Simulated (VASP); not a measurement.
NiW7S16 (a cell with a defect), 24 atoms in the cell. The cell holds a defect, 24 atoms: a = 6.306 Å, b = 6.306 Å, c = 12.323 Å, α = 90.00°, β = 90.00°, γ = 120.00°.  The cell isn't the ideal one: atoms moved at random, drawn with an rms of 0.05 Å.

- Program: VASP 6.6.1
- Task: relaxation of the atoms
- Functional: PBEsol
- Potentials or basis: VASP PAW PBE potentials, release 64 (Ni, W_sv, S)
- Cutoff: 350 eV
- k mesh: 3 × 3 × 2
- Occupations: gaussian, width 0.03 eV
- Spin: collinear spin, zero start
- Starting moments: [0.0, 0.0, 0.0, 0.0, 0.0, 0.0, 0.0, 0.0, 0.0, 0.0, 0.0, 0.0, 0.0, 0.0, 0.0, 0.0, 0.0, 0.0, 0.0, 0.0, 0.0, 0.0, 0.0, 0.0] μB
- Fixed moment: 0 μB
- Hubbard terms: Ni d U = 5 eV
- Dq: 0
- Further INCAR settings: LREAL = Auto; ALGO = Normal; EDIFF = 1e-05; ISYM = 0; IBRION = 2; EDIFFG = -0.03; NSW = 60

Potentials or basis: VASP PAW PBE potentials, release 64 (Ni, W_sv, S).

Run with:

```bash
$ cat potpaw_PBE.64/Ni/POTCAR potpaw_PBE.64/W_sv/POTCAR potpaw_PBE.64/S/POTCAR > POTCAR
$ mpirun -np 4 vasp_std > vasp.out
```

Hardware: 4 MPI ranks on AMD EPYC 9R45 (Zen 5), on a shared host.

Problem. How long does it take, and how much memory?

Solution. It took 100 min on 4 MPI ranks on AMD EPYC 9R45 (Zen 5) (shared host), peak memory 0.7 GiB a rank. Counts: scf iterations 407, k points 10, ion steps 43.
